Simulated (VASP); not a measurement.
# SiO2 (P1) in VASP: single point with HSE06

Aim: the single point of SiO2 with HSE06.

All numbers are computed with VASP 6.6.1; they aren't measurements. Logs are shortened: lines on timing, memory, paths and dates and some standing lists are left out, and cuts for length are marked.

## Step 1: The cell of the first run

The typed cell holds 18 atoms: a = 7.355 Å, b = 7.355 Å, c = 4.948 Å, α = 70.34°, β = 70.34°, γ = 71.27°.

## Step 2: Single point, HSE06

POSCAR reads:

```
SiO2
1.0
   -2.4739933300      4.2850821500      5.4412392100
    4.9479866700      0.0000000000      5.4412392100
    2.4739933300      4.2850821500      0.0000000000
Si O
6 12
Direct
    0.4019169600      0.9316428404      0.0682583918
    0.9019169600      0.4316428404      0.5682583918
    0.0002025486      0.9994654408      0.5293512536
    0.5002025486      0.4994654408      0.0293512536
    0.0982887517      0.5687231026      0.9022445694
    0.5982887517      0.0687231026      0.4022445694
    0.0674457451      0.4797836760      0.6666709680
    0.5674457451      0.9797836760      0.1666709680
    0.0763818013      0.8071318806      0.7795043895
    0.5763818013      0.3071318806      0.2795043895
    0.1793438572      0.0333598193      0.2312066117
    0.6793438572      0.5333598193      0.7312066117
    0.3189053017      0.4643758280      0.9509998164
    0.8189053017      0.9643758280      0.4509998164
    0.4255123659      0.6934455793      0.1581813418
    0.9255123659      0.1934455793      0.6581813418
    0.4320026685      0.0220718328      0.7135836577
    0.9320026685      0.5220718328      0.2135836577
```

INCAR.step1 reads:

```
SYSTEM = SiO2
PREC     = Accurate       ! precision mode
ENCUT    = 520            ! plane-wave cutoff, eV
EDIFF    = 1E-5           ! SCF threshold, eV
ISMEAR   = 0              ! smearing method
SIGMA    = 0.01           ! smearing width, eV
LREAL    = Auto         
LASPH    = .True.         ! aspherical terms in the spheres
NELM     = 80             ! most SCF steps
ALGO     = Normal         ! electronic algorithm
ISIF     = 2              ! what is computed and relaxed
LWAVE    = .True.         ! write WAVECAR
LCHARG   = .False.        ! write CHGCAR
GGA      = PE             ! functional
NBANDS   = 63             ! bands
LUSENCCL = .False.
```

INCAR.step2 reads:

```
SYSTEM = SiO2
PREC     = Accurate       ! precision mode
ENCUT    = 520            ! plane-wave cutoff, eV
EDIFF    = 1E-7           ! SCF threshold, eV
ISMEAR   = 0              ! smearing method
SIGMA    = 0.01           ! smearing width, eV
LREAL    = Auto         
LASPH    = .True.         ! aspherical terms in the spheres
NELM     = 80             ! most SCF steps
ALGO     = Normal         ! electronic algorithm
ISIF     = 2              ! what is computed and relaxed
LWAVE    = .False.        ! write WAVECAR
LCHARG   = .False.        ! write CHGCAR
GGA      = PE             ! functional
LHFCALC  = .True.         ! exact exchange
HFSCREEN = 0.2079         ! screening, 1/A
PRECFOCK = Fast         
ISTART   = 1            
NBANDS   = 63             ! bands
LUSENCCL = .False.
```

KPOINTS reads:

```
regular mesh
0
Gamma
  1 1 2
  0 0 0
```

Potentials or basis: VASP PAW PBE potentials, release 64 (Si, O).

Launch:

```sh
$ cat potpaw_PBE.64/Si/POTCAR potpaw_PBE.64/O/POTCAR > POTCAR
$ cp INCAR.step1 INCAR
$ mpirun -np 1 vasp_std > vasp.out
$ cp INCAR.step2 INCAR
$ mpirun -np 1 vasp_std > vasp.out
```

OUTCAR:

```text
SYSTEM = SiO2
   PREC = Accurate
   ENCUT = 520
   EDIFF = 1E-7
   ISMEAR = 0
   LREAL = Auto
   LASPH = .True.
   NELM = 80
   ISIF = 2
   GGA = PE
   LHFCALC = .True.
   HFSCREEN = 0.2079
   PRECFOCK = Fast
   ISTART = 1

 ion  position               nearest neighbor table
   1  0.402  0.932  0.068-  17 1.62  11 1.62  15 1.62   8 1.62   6 3.08   3 3.08   6 3.08   4 3.08

   2  0.902  0.432  0.568-  18 1.62  12 1.62  16 1.62   7 1.62   5 3.08   4 3.08   5 3.08   3 3.08

   3  0.000  0.999  0.529-  16 1.62   9 1.62  11 1.62  14 1.62   5 3.08   6 3.08   1 3.08   2 3.08
[... 7 lines left out ...]
   7  0.067  0.480  0.667-   5 1.62   2 1.62
   8  0.567  0.980  0.167-   6 1.62   1 1.62
   9  0.076  0.807  0.780-   3 1.62   5 1.62
  10  0.576  0.307  0.280-   4 1.62   6 1.62
  11  0.179  0.033  0.231-   1 1.62   3 1.62
  12  0.679  0.533  0.731-   2 1.62   4 1.62
  13  0.319  0.464  0.951-   5 1.62   4 1.62
  14  0.819  0.964  0.451-   6 1.62   3 1.62
  15  0.426  0.693  0.158-   4 1.62   1 1.62
  16  0.926  0.193  0.658-   3 1.62   2 1.62
  17  0.432  0.022  0.714-   1 1.62   6 1.62
  18  0.932  0.522  0.214-   2 1.62   5 1.62

  LATTYP: Found a body centered orthorhombic cell.
 ALAT       =     4.9479866642
 B/A-ratio  =     1.7320508083
 C/A-ratio  =     2.1993750506

  Lattice vectors:

 A1 = (   2.4739933300,  -4.2850821500,  -5.4412392100)
 A2 = (  -2.4739933400,   4.2850821500,  -5.4412392100)
 A3 = (   4.9479866700,   0.0000000000,   5.4412392100)

Analysis of symmetry for initial positions (statically):
=====================================================================
 Subroutine PRICEL returns following result:

  LATTYP: Found a hexagonal cell.
 ALAT       =     4.9479866642
 C/A-ratio  =     1.0996875253

  Lattice vectors:

 A1 = (   2.4739933300,   4.2850821500,   0.0000000000)
 A2 = (  -4.9479866650,   0.0000000000,   0.0000000000)
 A3 = (   0.0000000050,   0.0000000000,   5.4412392100)

   2 primitive cells build up your supercell.

 Routine SETGRP: Setting up the symmetry group for a
 body centered orthorhombic supercell.

 Subroutine GETGRP returns: Found  1 space group operations
 (whereof  1 operations were pure point group operations)
 out of a pool of  8 trial point group operations.

The static configuration has the point symmetry C_1 .

Analysis of symmetry for dynamics (positions and initial velocities):
=====================================================================
 Subroutine PRICEL returns following result:

  LATTYP: Found a hexagonal cell.
 ALAT       =     4.9479866642
 C/A-ratio  =     1.0996875253

  Lattice vectors:

 A1 = (   2.4739933300,   4.2850821500,   0.0000000000)
 A2 = (  -4.9479866650,   0.0000000000,   0.0000000000)
 A3 = (   0.0000000050,   0.0000000000,   5.4412392100)

   2 primitive cells build up your supercell.

 Routine SETGRP: Setting up the symmetry group for a
 body centered orthorhombic supercell.

 Subroutine GETGRP returns: Found  1 space group operations
 (whereof  1 operations were pure point group operations)
 out of a pool of  8 trial point group operations.

The dynamic configuration has the point symmetry C_1 .

 Subroutine INISYM returns: Found  1 space group operations
 (whereof  1 operations are pure point group operations),
 and found     2 'primitive' translations

----------------------------------------------------------------------------------------

                                     Primitive cell

  volume of cell :     115.3680

  direct lattice vectors                    reciprocal lattice vectors
     2.473993330  4.285082150  0.000000000     0.000000000  0.233367755 -0.000000000
    -4.947986665  0.000000000  0.000000000    -0.202102404  0.116683877  0.000000000
     0.000000005  0.000000000  5.441239210     0.000000000 -0.000000000  0.183781665

  length of vectors
     4.947986664  4.947986665  5.441239210     0.233367755  0.233367755  0.183781665

  position of ions in fractional coordinates (direct lattice)
     0.470175352  0.470274120  0.333559800
     0.529553802  0.000737108  0.999667989
     0.000533321  0.529565649  0.667011854
     0.734116713  0.587662069  0.547229421
[... 49 lines left out ...]
|     classes:                                                                |
|                                                                             |
|        The reciprocal lattice is face-centered orthorhombic,                |
|        whereas your k-lattice is base-centered monoclinic.                  |
|                                                                             |
|     Results are often still useful ...                                      |
|                                                                             |
 -----------------------------------------------------------------------------

 WARNING: IBZKPT: internal override: KBLOWUP is changed to .FALSE.
      ... skipping the blow-up phase ...

 Subroutine IBZKPT returns following result:
 ===========================================

 Found      2 irreducible k-points:

 Following reciprocal coordinates:
            Coordinates               Weight
  0.000000  0.000000  0.000000      1.000000
  0.000000  0.000000  0.500000      1.000000
   k-points           NKPTS =      2   k-points in BZ     NKDIM =      2   number of bands    NBANDS=     63
   number of dos      NEDOS =    301   number of ions     NIONS =     18
   total plane-waves  NPLWV = 125440
   dimension x,y,z NGX =    56 NGY =   56 NGZ =   40
   dimension x,y,z NGXF=   112 NGYF=  112 NGZF=   80
   ions per type =               6  12
   NGX,Y,Z   is equivalent  to a cutoff of  12.66, 12.66, 13.44 a.u.
   NGXF,Y,Z  is equivalent  to a cutoff of  25.32, 25.32, 26.88 a.u.
 SYSTEM =  SiO2
   PREC   = accura    normal or accurate (medium, high low for compatibility)
   ISTART =      1    job   : 0-new  1-cont  2-samecut
   ICHARG =      0    charge: 1-file 2-atom 10-const
   ISPIN  =      1    spin polarized calculation?
   LNONCOLLINEAR =      F non collinear calculations
   LSORBIT =      F    spin-orbit coupling
   LASPH  =      T    aspherical Exc in radial PAW
   ENCUT  =  520.0 eV  38.22 Ry    6.18 a.u.  13.67 13.67  9.20*2*pi/ulx,y,z
   NELM   =     80;   NELMIN=  2; NELMDL=  0     # of ELM steps
   EDIFF  = 0.1E-06   stopping-criterion for ELM
   LREAL  =      T    real-space projection
   EDIFFG = 0.1E-05   stopping-criterion for IOM
   NSW    =      0    number of steps for IOM
   IBRION =     -1    ionic relax: 0-MD 1-quasi-New 2-CG
   NFREE  =      0    steps in history (QN), initial steepest desc. (CG)
   ISIF   =      2    stress and relaxation
   ISYM   =      3    0-nonsym 1-usesym 2-fastsym
   POTIM  = 0.5000    time-step for ionic-motion
   TEBEG  =    0.0;   TEEND  =   0.0 temperature during run
   PSTRESS=    0.0 pullay stress
   NELECT =      96.0000    total number of electrons
   NUPDOWN=      -1.0000    fix difference up-down
   EMIN   =  10.00;   EMAX   =-10.00  energy-range for DOS
   EFERMI =   0.00;   METHOD = LEGACY
   ISMEAR =     0;   SIGMA  =   0.01  broadening in eV -4-tet -1-fermi 0-gaus
   EFERMI_NEDOS =   21; number of points for ismear=-14 and -15
   IALGO  =     38    algorithm
   IMIX   =      1    mixing-type and parameters
     AMIX     =   0.40;   BMIX     =  1.00
     AMIX_MAG =   1.60;   BMIX_MAG =  1.00
  volume/ion in A,a.u.               =      12.82        86.50
  Fermi-wavevector in a.u.,A,eV,Ry     =   1.222156  2.309540 20.322560  1.493666
  Thomas-Fermi vector in A             =   2.357313
   LORBIT       =      0    0 simple, 1 ext, 2 COOP (PROOUT), +10 PAW based schemes
   GGA     = PE    functional components
   LHFCALC =     T    Hartree Fock is set to
   PRECFOCK=fast      Normal, Fast or Accurate (Low or Medium for compatibility)
   ENCUT4O =  -1.0   cutoff for four orbital integrals eV
   NKREDX  =     1    reduce k-point grid by
   NKREDY  =     1    reduce k-point grid by
   NKREDZ  =     1    reduce k-point grid by
   AEXX    =    0.2500 exact exchange contribution
   HFSCREEN=    0.2079 screening length (either q_TF or 0.3 A-1)
   HFSCREENC=   0.2079 screening length for correlation (either q_TF or 0.3 A-1)
   ENCUTFOCK=  -1.0 apply spherical cutoff to Coloumb kernel
   IVDW    =     0    specifies the selected vdW correction
   LEPSILON=     F    determine dielectric tensor
   LRPA    =     F    only Hartree local field effects (RPA)
 non-spin polarized calculation
 Gauss-broadening in eV      SIGMA  =   0.01
  energy-cutoff  :      520.00
  volume of cell :      230.74
 maximum number of plane-waves:      6216
 NGX is ok and might be reduce to    54
  NGX = 30; NGY = 30; NGZ = 20

 number of electron      96.0000001 magnetization

 Free energy of the ion-electron system (eV)
  ---------------------------------------------------
  ext. energy  EPLUGINS =         0.00000000
  ---------------------------------------------------
  free energy    TOTEN  =      -175.12109376 eV

  energy without entropy =     -175.12109376  energy(sigma->0) =     -175.12109376

 E-fermi :  -0.4372     XC(G=0):  -7.5394

 val. band max:       -0.5728179113   @ k =   0.0000   0.0000   0.5000
 cond. band min:       7.3111267091   @ k =   0.0000   0.0000   0.0000
 fundamental gap:      7.8839446204
 Fermi energy:        -0.4371947456

 k-point     1 :       0.0000    0.0000    0.0000
  band No.  band energies     occupation
      1     -21.2927      2.00000
      2     -20.7154      2.00000
      3     -20.2679      2.00000
      4     -19.8066      2.00000
      5     -19.7265      2.00000
      6     -19.7197      2.00000
[... 52 lines left out ...]
     59      11.9559      0.00000
     60      12.2097      0.00000

 k-point     2 :       0.0000    0.0000    0.5000
  band No.  band energies     occupation
      1     -20.7584      2.00000
      2     -20.7584      2.00000
      3     -20.2821      2.00000
      4     -20.2821      2.00000
      5     -19.7307      2.00000
      6     -19.7307      2.00000
[... 52 lines left out ...]
     59      12.0699      0.00000
     60      12.0699      0.00000
 [bands above 60 left out]

------------------------ aborting loop because EDIFF is reached ----------------------------------------

  FORCE on cell =-STRESS in cart. coord.  units (eV):
  Direction    XX          YY          ZZ          XY          YZ          ZX
  --------------------------------------------------------------------------------------
  -------------------------------------------------------------------------------------
  Total       -3.9959944     -4.1482070     -4.0769959      0.2987987     -0.2295073     -0.3295598
  in kB      -27.7472510    -28.8041797    -28.3097064      2.0747885     -1.5936452     -2.2883865
  external PRESSURE =     -28.2870457 kB  Pullay stress =       0.0000000 kB

 VOLUME and BASIS-vectors are now :
 -----------------------------------------------------------------------------
  energy-cutoff  :      520.00
  volume of cell :      230.74
      direct lattice vectors                 reciprocal lattice vectors
    -2.473993330  4.285082150  5.441239210    -0.101051202  0.058341939  0.091890832
     4.947986670  0.000000000  5.441239210     0.101051202 -0.058341939  0.091890832
     2.473993330  4.285082150  0.000000000     0.101051202  0.175025816 -0.091890832

 POSITION                                       TOTAL-FORCE (eV/Angst)
 -----------------------------------------------------------------------------------
      3.78429      2.01474      7.25622         0.018242     -0.034085     -0.012422
      1.31029      6.29982      7.25622         0.018242     -0.034085     -0.012422
      6.25445      2.26918      5.43943         0.017132      0.025815     -0.011842
      1.30647      2.26918      5.43943         0.017132      0.025815     -0.011842
      4.80302      4.28737      3.62937        -0.019555      0.007758      0.004323
     -0.14497      4.28737      3.62937        -0.019555      0.007758      0.004323
[... 10 lines left out ...]
      0.80584      4.90893      2.47073        -0.133842      0.177893      0.122755
      0.80584      4.90893      7.91197        -0.133842      0.177893      0.122755
 -----------------------------------------------------------------------------------
    total drift:                               -0.003335     -0.007979      0.007217

  FREE ENERGIE OF THE ION-ELECTRON SYSTEM (eV)
  ---------------------------------------------------
  free  energy   TOTEN  =      -175.1210937586 eV

  energy  without entropy=     -175.1210937586  energy(sigma->0) =     -175.12109376
```

Run time: 2.4 min. Hardware: 1 × NVIDIA H100 80GB with 1 thread of AMD EPYC 7R13 (Zen 3), shared host; peak memory 1.4 GiB.

What came out:

```
Free energy            : -175.1211 eV
Pressure               : -2.8 GPa
Largest force          : 0.269 eV/Å
Band gap on the k mesh : 7.88 eV
```

Forces on the atoms (eV/Å):
```
Si   0.018 -0.034 -0.012
Si   0.018 -0.034 -0.012
Si   0.017  0.026 -0.012
Si   0.017  0.026 -0.012
Si  -0.020  0.008  0.004
Si  -0.020  0.008  0.004
O    0.226 -0.016 -0.130
O    0.226 -0.016 -0.130
O   -0.124 -0.196 -0.135
O   -0.124 -0.196 -0.135
O   -0.094  0.203 -0.113
O   -0.094  0.203 -0.113
O    0.206  0.017  0.131
O    0.206  0.017  0.131
O   -0.095 -0.185  0.144
O   -0.095 -0.185  0.144
O   -0.134  0.178  0.123
O   -0.134  0.178  0.123
```

Stress tensor (GPa, compression positive):
```
-2.77  0.21 -0.23
 0.21 -2.88 -0.16
-0.23 -0.16 -2.83
```

Caveat: the k points lie up to 0.93 Å⁻¹ apart; the PAW data sets were made with another functional, which shifts forces and pressure a little. A k mesh can miss the band edges.
